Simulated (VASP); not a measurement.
# Ga16As15H (a cell with a defect) in VASP: single point with PBE

Aim: the single point of Ga16As15H (a cell with a defect) with PBE.

Program: VASP 6.6.1. These are calculated values, not measurements. Logs are shortened: lines on timing, memory, paths and dates and some standing lists are left out, and cuts for length are marked.

### Step 1. The cell of the first run

The cell holds a defect, 32 atoms: a = 9.812 Å, b = 9.812 Å, c = 9.812 Å, α = 109.47°, β = 109.47°, γ = 109.47°.

### Step 2. Single point, PBE, collinear spin

File INCAR:

```
SYSTEM = Ga16As15H
  ALGO = Normal
  EDIFF = 1E-6
  ENCUT = 400
  GGA = PE
  GGA_COMPAT = .FALSE.
  ISIF = 2
  ISMEAR = 0
  ISPIN = 2
  LASPH = .TRUE.
  LCHARG = .TRUE.
  LELF = .TRUE.
  LORBIT = 11
  LREAL = Auto
  LVHAR = .TRUE.
  LWAVE = .FALSE.
  MAGMOM = 0.03 0 0 0.01 0 0.03 0.08 0.01 0.01 0.01 0 0.01 0 0 0 0 0 0.02 0.04 0 0 0.01 0.01 0.02 0.01 0 0.01 0.02 0.01 0.01 0.02 0.04
  NBANDS = 168
  NELECT = 283.0
  NELM = 200
  NUPDOWN = 1.0
  PREC = Accurate
  SIGMA = 0.01
```

File KPOINTS:

```
Automatic mesh
0
Gamma
  1 1 1
  0.25 0.25 0.25
```

File POSCAR:

```
Ga16As15H
1.0
   -5.6649742000      5.6649742000     -5.6649742000
    5.6649742000      5.6649742000      5.6649742000
    5.6649742000     -5.6649742000     -5.6649742000
Ga As H
16 15 1
Direct
   -0.0147934363     -0.0079227633     -0.0125180062
   -0.0022517611      0.2524465627      0.7508437426
   -0.0032927416      0.5025528696      0.4992189076
   -0.0036465503      0.7515454643      0.2492233105
    0.2510225684      0.0027790460      0.7506273449
    0.2475833411      0.2533223812      0.5144120843
    0.2416624711      0.4905660283      0.2486578310
    0.2514180662      0.7513230893      0.0023412698
    0.4989629661     -0.0017392825      0.4968440069
    0.4927981286      0.2485144258      0.2498272099
    0.4965529980      0.4980273343     -0.0007138514
    0.4961051529      0.7509065719      0.7476823195
    0.7474881358     -0.0013628417      0.2492428672
    0.7465955524      0.2525845324     -0.0001389910
    0.7505273271      0.5020340716      0.7487464265
    0.7468600360      0.7482767687      0.4999324989
    0.0003167027      0.0032007814      0.7485631060
   -0.0052998559      0.2515612037      0.4973418026
   -0.0043563619      0.5002221490      0.2493703788
    0.0023359214      0.7544920936      0.0029675064
    0.2489242439      0.0000422709      0.4962140304
    0.2476349818      0.4977850745      0.0015557853
    0.2470652911      0.7509715373      0.7499814823
    0.4998064481      0.0008987089      0.2496124576
    0.4975133216      0.2504880320      0.0013848559
    0.5016778484      0.5043323625      0.7506604127
    0.4949489040      0.7447101161      0.4966172457
    0.7464743575      0.0033862760      0.0011874896
    0.7466888091      0.2505492650      0.7492500723
    0.7461764740      0.4988130441      0.4979220366
    0.7461545640      0.7492217970      0.2495680468
    0.3279861127      0.2444055974      0.2501388009
```

Potentials or basis: VASP PAW PBE potentials, release 64 (Ga_d, As, H).

Command:

```sh
$ cat potpaw_PBE.64/Ga_d/POTCAR potpaw_PBE.64/As/POTCAR potpaw_PBE.64/H/POTCAR > POTCAR
$ mpirun -np 1 vasp_std > vasp.out
```

OUTCAR:

```text
SYSTEM = Ga16As15H
   EDIFF = 1E-6
   ENCUT = 400
   GGA = PE
   ISIF = 2
   ISMEAR = 0
   ISPIN = 2
   LASPH = .TRUE.
   LORBIT = 11
   LREAL = Auto
   NELECT = 283.0
   NELM = 200
   NUPDOWN = 1.0
   PREC = Accurate

 ion  position               nearest neighbor table
   1  0.985  0.992  0.987-  28 2.43  17 2.43  20 2.44
   2  0.998  0.252  0.751-  22 2.44  17 2.45  29 2.45  18 2.47
   3  0.997  0.503  0.499-  19 2.44  30 2.44  18 2.45  23 2.45
   4  0.996  0.752  0.249-  20 2.45  21 2.45  31 2.45  19 2.46
   5  0.251  0.003  0.751-  25 2.44  17 2.45  23 2.46  21 2.48
   6  0.248  0.253  0.514-  18 2.42  26 2.43  21 2.44
   7  0.242  0.491  0.249-  19 2.45  22 2.47  27 2.47
   8  0.251  0.751  0.002-  24 2.44  20 2.46  23 2.46  22 2.47
   9  0.499  0.998  0.497-  24 2.44  21 2.46  29 2.46  27 2.47
  10  0.493  0.249  0.250-  32 1.61  24 2.45  30 2.46  25 2.46
  11  0.497  0.498  0.999-  25 2.44  22 2.45  31 2.46  26 2.48
  12  0.496  0.751  0.748-  27 2.44  26 2.45  23 2.45  28 2.47
  13  0.747  0.999  0.249-  24 2.44  31 2.44  28 2.45  18 2.45
[... 16 lines left out ...]
  30  0.746  0.499  0.498-  15 2.44  16 2.44   3 2.44  10 2.46
  31  0.746  0.749  0.250-  13 2.44   4 2.45  11 2.46  16 2.46
  32  0.328  0.244  0.250-  10 1.61

  LATTYP: Found a body centered cubic cell.
 ALAT       =    11.3299484000

  Lattice vectors:

 A1 = (  -5.6649742000,   5.6649742000,  -5.6649742000)
 A2 = (   5.6649742000,   5.6649742000,   5.6649742000)
 A3 = (   5.6649742000,  -5.6649742000,  -5.6649742000)

Analysis of symmetry for initial positions (statically):
=====================================================================
 Subroutine PRICEL returns:
 Original cell was already a primitive cell.

 Routine SETGRP: Setting up the symmetry group for a
 body centered cubic supercell.

 Subroutine GETGRP returns: Found  1 space group operations
 (whereof  1 operations were pure point group operations)
 out of a pool of 48 trial point group operations.

The static configuration has the point symmetry C_1 .

Analysis of symmetry for dynamics (positions and initial velocities):
=====================================================================
 Subroutine PRICEL returns:
 Original cell was already a primitive cell.

 Routine SETGRP: Setting up the symmetry group for a
 body centered cubic supercell.

 Subroutine GETGRP returns: Found  1 space group operations
 (whereof  1 operations were pure point group operations)
 out of a pool of 48 trial point group operations.

The dynamic configuration has the point symmetry C_1 .

Analysis of structural, dynamic, and magnetic symmetry:
=====================================================================
 Subroutine PRICEL returns:
 Original cell was already a primitive cell.

 Routine SETGRP: Setting up the symmetry group for a
 body centered cubic supercell.

 Subroutine GETGRP returns: Found  1 space group operations
 (whereof  1 operations were pure point group operations)
 out of a pool of 48 trial point group operations.

The overall configuration has the point symmetry C_1 .

 Subroutine INISYM returns: Found  1 space group operations
 (whereof  1 operations are pure point group operations),
 and found     1 'primitive' translations

----------------------------------------------------------------------------------------

                                     Primitive cell

  volume of cell :     727.1999

  direct lattice vectors                    reciprocal lattice vectors
    -5.664974200  5.664974200 -5.664974200     0.000000000  0.088261655 -0.088261655
     5.664974200  5.664974200  5.664974200     0.088261655  0.088261655  0.000000000
     5.664974200 -5.664974200 -5.664974200     0.088261655  0.000000000 -0.088261655

  length of vectors
     9.812023138  9.812023138  9.812023138     0.124820830  0.124820830  0.124820830

  position of ions in fractional coordinates (direct lattice)
     0.985206564  0.992077237  0.987481994
     0.997748239  0.252446563  0.750843743
     0.996707258  0.502552870  0.499218908
     0.996353450  0.751545464  0.249223310
     0.251022568  0.002779046  0.750627345
     0.247583341  0.253322381  0.514412084
[... 24 lines left out ...]
     0.746154564  0.749221797  0.249568047
     0.327986113  0.244405597  0.250138801

  ion indices of the primitive-cell ions
   primitive index   ion index
                 1           1
                 2           2
                 3           3
                 4           4
                 5           5
                 6           6
[... 24 lines left out ...]
                31          31
                32          32

----------------------------------------------------------------------------------------

 KPOINTS: Automatic mesh

Automatic generation of k-mesh.
 Grid dimensions read from file:
 generate k-points for:    1    1    1

 Generating k-lattice:

  Cartesian coordinates                     Fractional coordinates (reciprocal lattice)
     0.000000000  0.088261655 -0.088261655     1.000000000  0.000000000  0.000000000
     0.088261655  0.088261655  0.000000000     0.000000000  1.000000000  0.000000000
     0.088261655  0.000000000 -0.088261655     0.000000000  0.000000000  1.000000000

  Length of vectors
     0.124820830  0.124820830  0.124820830

  Shift w.r.t. Gamma in fractional coordinates (k-lattice)
     0.250000000  0.250000000  0.250000000

 Subroutine IBZKPT returns following result:
 ===========================================

 Found      1 irreducible k-points:

 Following reciprocal coordinates:
            Coordinates               Weight
  0.250000  0.250000  0.250000      2.000000
   k-points           NKPTS =      1   k-points in BZ     NKDIM =      1   number of bands    NBANDS=    168
   number of dos      NEDOS =    301   number of ions     NIONS =     32
   total plane-waves  NPLWV = 262144
   dimension x,y,z NGX =    64 NGY =   64 NGZ =   64
   dimension x,y,z NGXF=   128 NGYF=  128 NGZF=  128
   ions per type =              16  15   1
   NGX,Y,Z   is equivalent  to a cutoff of  10.84, 10.84, 10.84 a.u.
   NGXF,Y,Z  is equivalent  to a cutoff of  21.69, 21.69, 21.69 a.u.
 SYSTEM =  Ga16As15H
   PREC   = accura    normal or accurate (medium, high low for compatibility)
   ISTART =      0    job   : 0-new  1-cont  2-samecut
   ICHARG =      2    charge: 1-file 2-atom 10-const
   ISPIN  =      2    spin polarized calculation?
   LNONCOLLINEAR =      F non collinear calculations
   LSORBIT =      F    spin-orbit coupling
   LASPH  =      T    aspherical Exc in radial PAW
   ENCUT  =  400.0 eV  29.40 Ry    5.42 a.u.  16.00 16.00 16.00*2*pi/ulx,y,z
   NELM   =    200;   NELMIN=  2; NELMDL= -5     # of ELM steps
   EDIFF  = 0.1E-05   stopping-criterion for ELM
   LREAL  =      T    real-space projection
   EDIFFG = 0.1E-04   stopping-criterion for IOM
   NSW    =      0    number of steps for IOM
   IBRION =     -1    ionic relax: 0-MD 1-quasi-New 2-CG
   NFREE  =      0    steps in history (QN), initial steepest desc. (CG)
   ISIF   =      2    stress and relaxation
   ISYM   =      2    0-nonsym 1-usesym 2-fastsym
   POTIM  = 0.5000    time-step for ionic-motion
   TEBEG  =    0.0;   TEEND  =   0.0 temperature during run
   PSTRESS=    0.0 pullay stress
   NELECT =     283.0000    total number of electrons
   NUPDOWN=       1.0000    fix difference up-down
   EMIN   =  10.00;   EMAX   =-10.00  energy-range for DOS
   EFERMI =   0.00;   METHOD = LEGACY
   ISMEAR =     0;   SIGMA  =   0.01  broadening in eV -4-tet -1-fermi 0-gaus
   EFERMI_NEDOS =   21; number of points for ismear=-14 and -15
   IALGO  =     38    algorithm
   IMIX   =      4    mixing-type and parameters
     AMIX     =   0.40;   BMIX     =  1.00
     AMIX_MAG =   1.60;   BMIX_MAG =  1.00
  volume/ion in A,a.u.               =      22.72       153.36
  Fermi-wavevector in a.u.,A,eV,Ry     =   1.195232  2.258662 19.437019  1.428581
  Thomas-Fermi vector in A             =   2.331203
   LORBIT       =     11    0 simple, 1 ext, 2 COOP (PROOUT), +10 PAW based schemes
   GGA     = PE    functional components
   LHFCALC =     F    Hartree Fock is set to
   AEXX    =    0.0000 exact exchange contribution
   IVDW    =     0    specifies the selected vdW correction
   LEPSILON=     F    determine dielectric tensor
   LRPA    =     F    only Hartree local field effects (RPA)
 spin polarized calculation
 Gauss-broadening in eV      SIGMA  =   0.01
  energy-cutoff  :      400.00
  volume of cell :      727.20
 maximum number of plane-waves:     13172
 NGX is ok and might be reduce to    64
   NGX = 31   NGY = 31   NGZ = 31

 number of electron     283.0000017 magnetization       1.0000000

 Free energy of the ion-electron system (eV)
  ---------------------------------------------------
  ext. energy  EPLUGINS =         0.00000000
  ---------------------------------------------------
  free energy    TOTEN  =      -129.90023442 eV

  energy without entropy =     -129.90023442  energy(sigma->0) =     -129.90023442

 E-fermi :   3.1295     XC(G=0):  -9.3905

 val. band max:        3.9660449881   @ k =   0.2500   0.2500   0.2500
 cond. band min:       4.2139465130   @ k =   0.2500   0.2500   0.2500
 fundamental gap:      0.2479015249
 Fermi energy:         4.0119145545

 spin component 1

 k-point     1 :       0.2500    0.2500    0.2500
  band No.  band energies     occupation
      1     -11.4609      1.00000
      2     -11.4429      1.00000
      3     -11.4399      1.00000
      4     -11.4305      1.00000
      5     -11.4186      1.00000
      6     -11.4149      1.00000
[... 145 lines left out ...]
    152       5.8953      0.00000
    153       5.8985      0.00000
 Fermi energy:         3.1295238478

 spin component 2

 k-point     1 :       0.2500    0.2500    0.2500
  band No.  band energies     occupation
      1     -11.4453      1.00000
      2     -11.4311      1.00000
      3     -11.4288      1.00000
      4     -11.4126      1.00000
      5     -11.4054      1.00000
      6     -11.4022      1.00000
[... 145 lines left out ...]
    152       5.9141      0.00000
    153       5.9152      0.00000
 [bands above 153 left out]

------------------------ aborting loop because EDIFF is reached ----------------------------------------

  FORCE on cell =-STRESS in cart. coord.  units (eV):
  Direction    XX          YY          ZZ          XY          YZ          ZX
  --------------------------------------------------------------------------------------
  -------------------------------------------------------------------------------------
  Total        4.5608026      3.6501888      4.7507009     -1.3135369     -1.2116845      1.2150231
  in kB       10.0484264      8.0421489     10.4668131     -2.8940036     -2.6696008      2.6769566
  external PRESSURE =       9.5191295 kB  Pullay stress =       0.0000000 kB

 VOLUME and BASIS-vectors are now :
 -----------------------------------------------------------------------------
  energy-cutoff  :      400.00
  volume of cell :      727.20
      direct lattice vectors                 reciprocal lattice vectors
    -5.664974200  5.664974200 -5.664974200     0.000000000  0.088261655 -0.088261655
     5.664974200  5.664974200  5.664974200     0.088261655  0.088261655  0.000000000
     5.664974200 -5.664974200 -5.664974200     0.088261655  0.000000000 -0.088261655

 POSITION                                       TOTAL-FORCE (eV/Angst)
 -----------------------------------------------------------------------------------
      5.63298      5.60720     -5.55514         0.002403      0.006149     -0.008538
      0.03140      2.82881     -8.47563         0.001427      0.001782     -0.000009
      0.02869      5.66521     -5.62743         0.000030      0.001714     -0.001919
      0.02501      8.48996     -2.79867         0.001329     -0.000886     -0.002677
      2.84599     -2.81450     -5.65858        -0.002654      0.000304     -0.002027
      2.94664     -0.07651     -2.88162        -0.008582      0.008652      0.008301
[... 24 lines left out ...]
      1.43117      7.05747     -1.39642        -0.000275     -0.003258     -0.000170
      0.94355      1.82555     -1.89051        -0.003758      0.005113     -0.006626
 -----------------------------------------------------------------------------------
    total drift:                                0.024770     -0.005882      0.042973

  FREE ENERGIE OF THE ION-ELECTRON SYSTEM (eV)
  ---------------------------------------------------
  free  energy   TOTEN  =      -129.9002344168 eV

  energy  without entropy=     -129.9002344168  energy(sigma->0) =     -129.90023442

 total charge

# of ion       s       p       d       tot
------------------------------------------
    1        0.924   0.679   9.974  11.577
    2        0.870   0.794   9.993  11.657
    3        0.867   0.803   9.995  11.665
    4        0.871   0.794   9.994  11.659
    5        0.869   0.789   9.993  11.650
    6        0.924   0.682   9.975  11.581
[... 24 lines left out ...]
   31        1.200   1.599   0.030   2.829
   32        0.516   0.010   0.000   0.526
--------------------------------------------------
tot         32.633  36.360 160.281 229.275

 magnetization (x)

# of ion       s       p       d       tot
------------------------------------------
    1        0.014   0.034   0.000   0.049
    2        0.002   0.003   0.001   0.006
    3       -0.000   0.000   0.001   0.001
    4        0.004   0.007   0.001   0.013
    5        0.002   0.004   0.000   0.006
    6        0.012   0.030   0.000   0.042
[... 24 lines left out ...]
   31        0.001   0.017   0.000   0.018
   32        0.027   0.002   0.000   0.029
--------------------------------------------------
tot          0.161   0.349   0.023   0.534
```

Wall time 18 min (1 thread of Intel Xeon 8259CL, shared host); peak memory 0.81 GiB.

Results:

```
Free energy                                           : -129.9002 eV
Largest force                                         : 0.023 eV/Å
Net moment                                            : 1.00 μB per cell
Site moments                                          : Ga +0.05, +0.01, +0.00, +0.04, +0.11 (each value once); As +0.00, +0.02, +0.04, -0.00, +0.01 (each value once); H +0.03 μB
Valence electrons inside the program's atomic spheres : Ga 11.58, 11.66, 11.65, 11.56, 11.70, 11.67 (each value once); As 2.83, 2.84, 2.82 (each value once); H 0.53
```

Forces in eV/Å, atoms in the order of the input:
```
Ga   0.002  0.006 -0.009
Ga   0.001  0.002  0.000
Ga   0.000  0.002 -0.002
Ga   0.001 -0.001 -0.003
Ga  -0.003  0.000 -0.002
Ga  -0.009  0.009  0.008
Ga  -0.010 -0.012 -0.015
Ga  -0.003  0.000 -0.002
Ga  -0.001  0.000 -0.005
Ga   0.013 -0.014  0.012
Ga  -0.001  0.002 -0.001
Ga   0.000  0.001 -0.002
Ga  -0.001 -0.002 -0.002
Ga   0.000  0.001  0.001
Ga  -0.003 -0.001 -0.002
Ga  -0.002  0.000  0.001
As  -0.001  0.002 -0.001
As   0.004 -0.005  0.008
As   0.006 -0.002  0.005
As   0.001  0.003  0.005
As  -0.002 -0.002  0.002
As   0.002 -0.004 -0.004
As   0.004  0.001  0.004
As  -0.001  0.004  0.005
As   0.002  0.001 -0.007
As  -0.002  0.008 -0.003
As   0.000 -0.003  0.001
As   0.010 -0.003  0.003
As  -0.001  0.004  0.004
As  -0.006 -0.001  0.005
As   0.000 -0.003  0.000
H   -0.004  0.005 -0.007
```

Caveat: the k points lie up to 0.78 Å⁻¹ apart; the cell carries a net charge on a neutralising background, which shifts energy and pressure; the cell is charged against a uniform background, so pressure and absolute levels hang on convention; the total moment is fixed, so each spin has its own Fermi level.
